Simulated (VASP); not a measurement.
# Cs3HSe2O8 (C2/m) in VASP: single point with r2SCAN

Aim: the single point of Cs3HSe2O8 with r2SCAN.

Everything below comes from runs of VASP 6.6.1. Logs are shortened: lines on timing, memory, paths and dates and some standing lists are left out, and cuts for length are marked.

## 1. The cell of the first run

Symmetry: C2/m, No. 12, monoclinic system. Conventional cell: a = 10.913 Å, b = 6.395 Å, c = 8.443 Å, α = 90.00°, β = 111.94°, γ = 90.00°. Within 5.0 Å of Cs (site symmetry 2/m) lie 16 O at 3.10 to 4.92 Å and 2 H at 3.20 Å and 6 Se at 3.99 to 4.36 Å and 8 Cs at 4.57 to 4.89 Å. Within 4.1 Å of Cs (site symmetry m) lie 10 O at 3.14 to 3.43 Å and 1 H at 3.70 Å and 3 Se at 3.78 to 3.90 Å and 3 Cs at 4.00 to 4.06 Å. Within 2.2 Å of Se (site symmetry m) lie 4 O at 1.63 to 1.71 Å. O (site symmetry 1) has 1 Se at 1.64 Å within 2.2 Å. O (site symmetry m) has 1 H at 1.22 Å within 1.6 Å. O (site symmetry m) has 1 Se at 1.63 Å within 2.2 Å. H (site symmetry 2/m) has 2 O at 1.22 Å within 1.6 Å.

## 2. Single point, r2SCAN

Contents of POSCAR:

```
Cs3HSe2O8
1.0
    5.4565653400      3.1972513523      0.0226342532
    5.4565653400     -3.1972513523      0.0226342532
    3.1877086098      0.0000000000     -7.8180429534
Cs Se O H
3 2 8 1
Direct
    0.0000000000      0.0000000000      0.0000000000
    0.1970163423      0.1970163423      0.3913859429
    0.8029836577      0.8029836577      0.6086140571
    0.4299550822      0.4299550822      0.7640261312
    0.5700449178      0.5700449178      0.2359738688
    0.6956930763      0.2714277245      0.3110921426
    0.7285722755      0.3043069237      0.6889078574
    0.3043069237      0.7285722755      0.6889078574
    0.2714277245      0.6956930763      0.3110921426
    0.3958425994      0.3958425994      0.9786675168
    0.6041574006      0.6041574006      0.0213324832
    0.2890619061      0.2890619061      0.7382363642
    0.7109380939      0.7109380939      0.2617636358
    0.5000000000      0.5000000000      0.0000000000
```

Contents of INCAR.step1:

```
PREC = Accurate ; ENCUT = 520
ISMEAR = 1 ; SIGMA = 0.1047
LREAL = F ; LASPH = T
NELM = 80 ; NBANDS = 57
GGA = PE ; ALGO = Normal
EDIFF = 1E-4 ; LWAVE = T
LCHARG = F
```

Contents of INCAR.step2:

```
PREC = Accurate ; ENCUT = 520
EDIFF = 1E-6 ; ISMEAR = 1
SIGMA = 0.1047 ; LREAL = F
LASPH = T ; NELM = 80
ALGO = Normal ; ISIF = 2
LWAVE = F ; LCHARG = F
METAGGA = R2SCAN ; LMIXTAU = T
NBANDS = 57 ; ISTART = 1
```

Contents of KPOINTS:

```
regular mesh
0
Gamma
  4 4 3
```

Potentials or basis: VASP PAW PBE potentials, release 64 (Cs_sv, Se, O, H).

Started as:

```sh
cat potpaw_PBE.64/Cs_sv/POTCAR potpaw_PBE.64/Se/POTCAR potpaw_PBE.64/O/POTCAR potpaw_PBE.64/H/POTCAR > POTCAR
cp INCAR.step1 INCAR
mpirun -np 1 vasp_std > vasp.out
cp INCAR.step2 INCAR
mpirun -np 1 vasp_std > vasp.out
```

OUTCAR:

```text
PREC = Accurate
   ENCUT = 520
   EDIFF = 1E-6
   ISMEAR = 1
   LREAL = F
   LASPH = T
   NELM = 80
   ISIF = 2
   METAGGA = R2SCAN
   ISTART = 1

 ion  position               nearest neighbor table
   1  0.000  0.000  0.000-
   2  0.197  0.197  0.391-
   3  0.803  0.803  0.609-
   4  0.430  0.430  0.764-  12 1.63   8 1.64   7 1.64  10 1.71
   5  0.570  0.570  0.236-  13 1.63   9 1.64   6 1.64  11 1.71
   6  0.696  0.271  0.311-   5 1.64
   7  0.729  0.304  0.689-   4 1.64
   8  0.304  0.729  0.689-   4 1.64
   9  0.271  0.696  0.311-   5 1.64
  10  0.396  0.396  0.979-  14 1.22   4 1.71
  11  0.604  0.604  0.021-  14 1.22   5 1.71
  12  0.289  0.289  0.738-   4 1.63
  13  0.711  0.711  0.262-   5 1.63
  14  0.500  0.500  0.000-  10 1.22  11 1.22

  LATTYP: Found a base centered monoclinic cell.
 ALAT       =    10.9132245682
 B/A-ratio  =     0.5859407240
 C/A-ratio  =     0.7736432682
 COS(beta)  =    -0.3737146780

  Lattice vectors:

 A1 = (  -5.4565653400,  -3.1972513523,  -0.0226342532)
 A2 = (  -5.4565653400,   3.1972513523,  -0.0226342532)
 A3 = (   3.1877086098,   0.0000000000,  -7.8180429534)

Analysis of symmetry for initial positions (statically):
=====================================================================
 Subroutine PRICEL returns:
 Original cell was already a primitive cell.

 Routine SETGRP: Setting up the symmetry group for a
 base centered monoclinic supercell.

 Subroutine GETGRP returns: Found  4 space group operations
 (whereof  4 operations were pure point group operations)
 out of a pool of  4 trial point group operations.

The static configuration has the point symmetry C_2h.

Analysis of symmetry for dynamics (positions and initial velocities):
=====================================================================
 Subroutine PRICEL returns:
 Original cell was already a primitive cell.

 Routine SETGRP: Setting up the symmetry group for a
 base centered monoclinic supercell.

 Subroutine GETGRP returns: Found  4 space group operations
 (whereof  4 operations were pure point group operations)
 out of a pool of  4 trial point group operations.

The dynamic configuration has the point symmetry C_2h.

 Subroutine INISYM returns: Found  4 space group operations
 (whereof  4 operations are pure point group operations),
 and found     1 'primitive' translations

----------------------------------------------------------------------------------------

                                     Primitive cell

  volume of cell :     273.2487

  direct lattice vectors                    reciprocal lattice vectors
     5.456565340  3.197251352  0.022634253     0.091478015  0.156384327  0.037299009
     5.456565340 -3.197251352  0.022634253     0.091478015 -0.156384327  0.037299009
     3.187708610  0.000000000 -7.818042953     0.000529682  0.000000000 -0.127693278

  length of vectors
     6.324320820  6.324320820  8.442942722     0.184974325  0.184974325  0.127694376

  position of ions in fractional coordinates (direct lattice)
     0.000000000  0.000000000  0.000000000
     0.197016342  0.197016342  0.391385943
     0.802983658  0.802983658  0.608614057
     0.429955082  0.429955082  0.764026131
     0.570044918  0.570044918  0.235973869
     0.695693076  0.271427725  0.311092143
     0.728572275  0.304306924  0.688907857
     0.304306924  0.728572275  0.688907857
     0.271427725  0.695693076  0.311092143
     0.395842599  0.395842599  0.978667517
     0.604157401  0.604157401  0.021332483
     0.289061906  0.289061906  0.738236364
     0.710938094  0.710938094  0.261763636
     0.500000000  0.500000000  1.000000000

  ion indices of the primitive-cell ions
   primitive index   ion index
                 1           1
                 2           2
                 3           3
                 4           4
                 5           5
                 6           6
                 7           7
                 8           8
                 9           9
                10          10
                11          11
                12          12
                13          13
                14          14

----------------------------------------------------------------------------------------

 KPOINTS: regular mesh

Automatic generation of k-mesh.
 Grid dimensions read from file:
 generate k-points for:    4    4    3

 Generating k-lattice:

  Cartesian coordinates                     Fractional coordinates (reciprocal lattice)
     0.022869504  0.039096082  0.009324752     0.250000000 -0.000000000  0.000000000
     0.022869504 -0.039096082  0.009324752    -0.000000000  0.250000000  0.000000000
     0.000176561  0.000000000 -0.042564426    -0.000000000 -0.000000000  0.333333333

  Length of vectors
     0.046243581  0.046243581  0.042564792

  Shift w.r.t. Gamma in fractional coordinates (k-lattice)
     0.000000000  0.000000000  0.000000000

 Subroutine IBZKPT returns following result:
 ===========================================

 Found     17 irreducible k-points:

 Following reciprocal coordinates:
            Coordinates               Weight
  0.000000  0.000000  0.000000      1.000000
  0.250000 -0.000000 -0.000000      4.000000
  0.500000 -0.000000 -0.000000      2.000000
  0.250000  0.250000 -0.000000      2.000000
  0.500000  0.250000 -0.000000      4.000000
 -0.250000  0.250000  0.000000      2.000000
[... 9 lines left out ...]
 -0.250000  0.500000  0.333333      4.000000
 -0.250000 -0.250000  0.333333      2.000000
   k-points           NKPTS =     17   k-points in BZ     NKDIM =     17   number of bands    NBANDS=     57
   number of dos      NEDOS =    301   number of ions     NIONS =     14
   total plane-waves  NPLWV = 147456
   dimension x,y,z NGX =    48 NGY =   48 NGZ =   64
   dimension x,y,z NGXF=    96 NGYF=   96 NGZF=  128
   ions per type =               3   2   8   1
   NGX,Y,Z   is equivalent  to a cutoff of  12.62, 12.62, 12.60 a.u.
   NGXF,Y,Z  is equivalent  to a cutoff of  25.24, 25.24, 25.20 a.u.
 SYSTEM =  unknown system
   PREC   = accura    normal or accurate (medium, high low for compatibility)
   ISTART =      1    job   : 0-new  1-cont  2-samecut
   ICHARG =      0    charge: 1-file 2-atom 10-const
   ISPIN  =      1    spin polarized calculation?
   LNONCOLLINEAR =      F non collinear calculations
   LSORBIT =      F    spin-orbit coupling
   LASPH  =      T    aspherical Exc in radial PAW
   ENCUT  =  520.0 eV  38.22 Ry    6.18 a.u.  11.76 11.76 15.70*2*pi/ulx,y,z
   NELM   =     80;   NELMIN=  2; NELMDL=  0     # of ELM steps
   EDIFF  = 0.1E-05   stopping-criterion for ELM
   LREAL  =      F    real-space projection
   EDIFFG = 0.1E-04   stopping-criterion for IOM
   NSW    =      0    number of steps for IOM
   IBRION =     -1    ionic relax: 0-MD 1-quasi-New 2-CG
   NFREE  =      0    steps in history (QN), initial steepest desc. (CG)
   ISIF   =      2    stress and relaxation
   ISYM   =      2    0-nonsym 1-usesym 2-fastsym
   POTIM  = 0.5000    time-step for ionic-motion
   TEBEG  =    0.0;   TEEND  =   0.0 temperature during run
   PSTRESS=    0.0 pullay stress
   NELECT =      88.0000    total number of electrons
   NUPDOWN=      -1.0000    fix difference up-down
   EMIN   =  10.00;   EMAX   =-10.00  energy-range for DOS
   EFERMI =   0.00;   METHOD = LEGACY
   ISMEAR =     1;   SIGMA  =   0.10  broadening in eV -4-tet -1-fermi 0-gaus
   EFERMI_NEDOS =   21; number of points for ismear=-14 and -15
   IALGO  =     38    algorithm
   IMIX   =      4    mixing-type and parameters
     AMIX     =   0.40;   BMIX     =  1.00
     AMIX_MAG =   1.60;   BMIX_MAG =  1.00
  volume/ion in A,a.u.               =      19.52       131.71
  Fermi-wavevector in a.u.,A,eV,Ry     =   1.122147  2.120550 17.132640  1.259214
  Thomas-Fermi vector in A             =   2.258805
   LORBIT       =      0    0 simple, 1 ext, 2 COOP (PROOUT), +10 PAW based schemes
   METAGGA = R2SCAN    functional components
   LHFCALC =     F    Hartree Fock is set to
   AEXX    =    0.0000 exact exchange contribution
   IVDW    =     0    specifies the selected vdW correction
   LEPSILON=     F    determine dielectric tensor
   LRPA    =     F    only Hartree local field effects (RPA)
 non-spin polarized calculation
 Methfessel and Paxton  Order N= 1 SIGMA  =   0.10
  energy-cutoff  :      520.00
  volume of cell :      273.25
 maximum number of plane-waves:      7377
   NGX = 23   NGY = 23   NGZ = 31

 number of electron      87.9999985 magnetization

 Free energy of the ion-electron system (eV)
  ---------------------------------------------------
  ext. energy  EPLUGINS =         0.00000000
  ---------------------------------------------------
  free energy    TOTEN  =      -174.27344368 eV

  energy without entropy =     -174.29843445  energy(sigma->0) =     -174.28177393

 E-fermi :  -1.0028     XC(G=0):  -8.9966

 val. band max:       -1.0288270783   @ k =   0.0000   0.0000   0.0000
 cond. band min:       3.7802802516   @ k =   0.0000   0.0000   0.0000
 fundamental gap:      4.8091073299
 Fermi energy:        -1.0027847270

 k-point     1 :       0.0000    0.0000    0.0000
  band No.  band energies     occupation
      1     -22.8082      2.00000
      2     -22.5794      2.00000
      3     -20.2215      2.00000
      4     -20.0411      2.00000
      5     -19.9349      2.00000
      6     -19.8564      2.00000
[... 48 lines left out ...]
     55       8.0010      0.00000
     56       8.1853      0.00000

 k-point     2 :       0.2500   -0.0000   -0.0000
  band No.  band energies     occupation
      1     -22.7972      2.00000
      2     -22.5774      2.00000
      3     -20.2043      2.00000
      4     -20.0578      2.00000
      5     -19.9656      2.00000
      6     -19.8816      2.00000
[... 48 lines left out ...]
     55       8.1227      0.00000
     56       8.2752      0.00000

 k-point     3 :       0.5000   -0.0000   -0.0000
  band No.  band energies     occupation
      1     -22.7862      2.00000
      2     -22.5754      2.00000
      3     -20.1834      2.00000
      4     -20.0807      2.00000
      5     -19.9883      2.00000
      6     -19.9099      2.00000
[... 759 lines left out ...]
 k-point    16 :      -0.2500    0.5000    0.3333
  band No.  band energies     occupation
      1     -22.7660      2.00000
      2     -22.5998      2.00000
      3     -20.1711      2.00000
      4     -20.0966      2.00000
      5     -19.9987      2.00000
      6     -19.8720      2.00000
[... 48 lines left out ...]
     55       8.2446      0.00000
     56       8.3229      0.00000

 k-point    17 :      -0.2500   -0.2500    0.3333
  band No.  band energies     occupation
      1     -22.7737      2.00000
      2     -22.6054      2.00000
      3     -20.2011      2.00000
      4     -20.0545      2.00000
      5     -19.9785      2.00000
      6     -19.8562      2.00000
[... 48 lines left out ...]
     55       8.1143      0.00000
     56       8.1917      0.00000
 [bands above 56 left out]

------------------------ aborting loop because EDIFF is reached ----------------------------------------

  FORCE on cell =-STRESS in cart. coord.  units (eV):
  Direction    XX          YY          ZZ          XY          YZ          ZX
  --------------------------------------------------------------------------------------
  -------------------------------------------------------------------------------------
  Total        1.5099462      1.4587325      0.8639346      0.0000000      0.0000000      0.0069524
  in kB        8.8534786      8.5531903      5.0656288      0.0000000      0.0000000      0.0407651
  external PRESSURE =       7.4907659 kB  Pullay stress =       0.0000000 kB

 VOLUME and BASIS-vectors are now :
 -----------------------------------------------------------------------------
  energy-cutoff  :      520.00
  volume of cell :      273.25
      direct lattice vectors                 reciprocal lattice vectors
     5.456565340  3.197251352  0.022634253     0.091478015  0.156384327  0.037299009
     5.456565340 -3.197251352  0.022634253     0.091478015 -0.156384327  0.037299009
     3.187708610  0.000000000 -7.818042953     0.000529682  0.000000000 -0.127693278

 POSITION                                       TOTAL-FORCE (eV/Angst)
 -----------------------------------------------------------------------------------
      0.00000      0.00000      0.00000         0.000000     -0.000000      0.000000
      3.39769      0.00000     -3.05095         0.010455     -0.000000     -0.004699
     10.70315      0.00000     -4.72182        -0.010455     -0.000000      0.004699
      7.12765      0.00000     -5.95373        -0.140943     -0.000000     -0.054997
      6.97319      0.00000     -1.81905         0.140943     -0.000000      0.054997
      6.26883      1.35648     -2.41024        -0.167005      0.296791     -0.121781
      7.83201      1.35648     -5.36253         0.167005      0.296791      0.121781
      7.83201     -1.35648     -5.36253         0.167005     -0.296791      0.121781
      6.26883     -1.35648     -2.41024        -0.167005     -0.296791     -0.121781
      7.43959      0.00000     -7.63335         0.047844     -0.000000     -0.198073
      6.66125      0.00000     -0.13943        -0.047844     -0.000000      0.198073
      5.50785      0.00000     -5.75848        -0.301476     -0.000000      0.040596
      8.59299      0.00000     -2.01430         0.301476     -0.000000     -0.040596
      5.45657      0.00000      0.02263        -0.000000     -0.000000      0.000000
 -----------------------------------------------------------------------------------
    total drift:                               -0.000000      0.000000     -0.000000

  FREE ENERGIE OF THE ION-ELECTRON SYSTEM (eV)
  ---------------------------------------------------
  free  energy   TOTEN  =      -174.2734436775 eV

  energy  without entropy=     -174.2984344457  energy(sigma->0) =     -174.28177393
```

Wall time 11 min (1 thread of Intel Xeon 6975P-C (Granite Rapids), shared host); peak memory 0.53 GiB.

What came out:

```yaml
Free_energy: -174.2734 eV
Pressure: 0.7 GPa
Largest_force: 0.362 eV/Å
Band_gap_on_the_k_mesh: 4.81 eV
```

Forces on the atoms (eV/Å):
```
Cs   0.000  0.000  0.000
Cs   0.010  0.000 -0.005
Cs  -0.010  0.000  0.005
Se  -0.141  0.000 -0.055
Se   0.141  0.000  0.055
O   -0.167  0.297 -0.122
O    0.167  0.297  0.122
O    0.167 -0.297  0.122
O   -0.167 -0.297 -0.122
O    0.048  0.000 -0.198
O   -0.048  0.000  0.198
O   -0.301  0.000  0.041
O    0.301  0.000 -0.041
H    0.000  0.000  0.000
```

Caveat: the PAW data sets were made with another functional, which shifts forces and pressure a little; spin-orbit coupling is left out, which moves the levels of the heavy elements. r2SCAN opens gaps a little over a GGA but as a rule still falls short of measured ones.
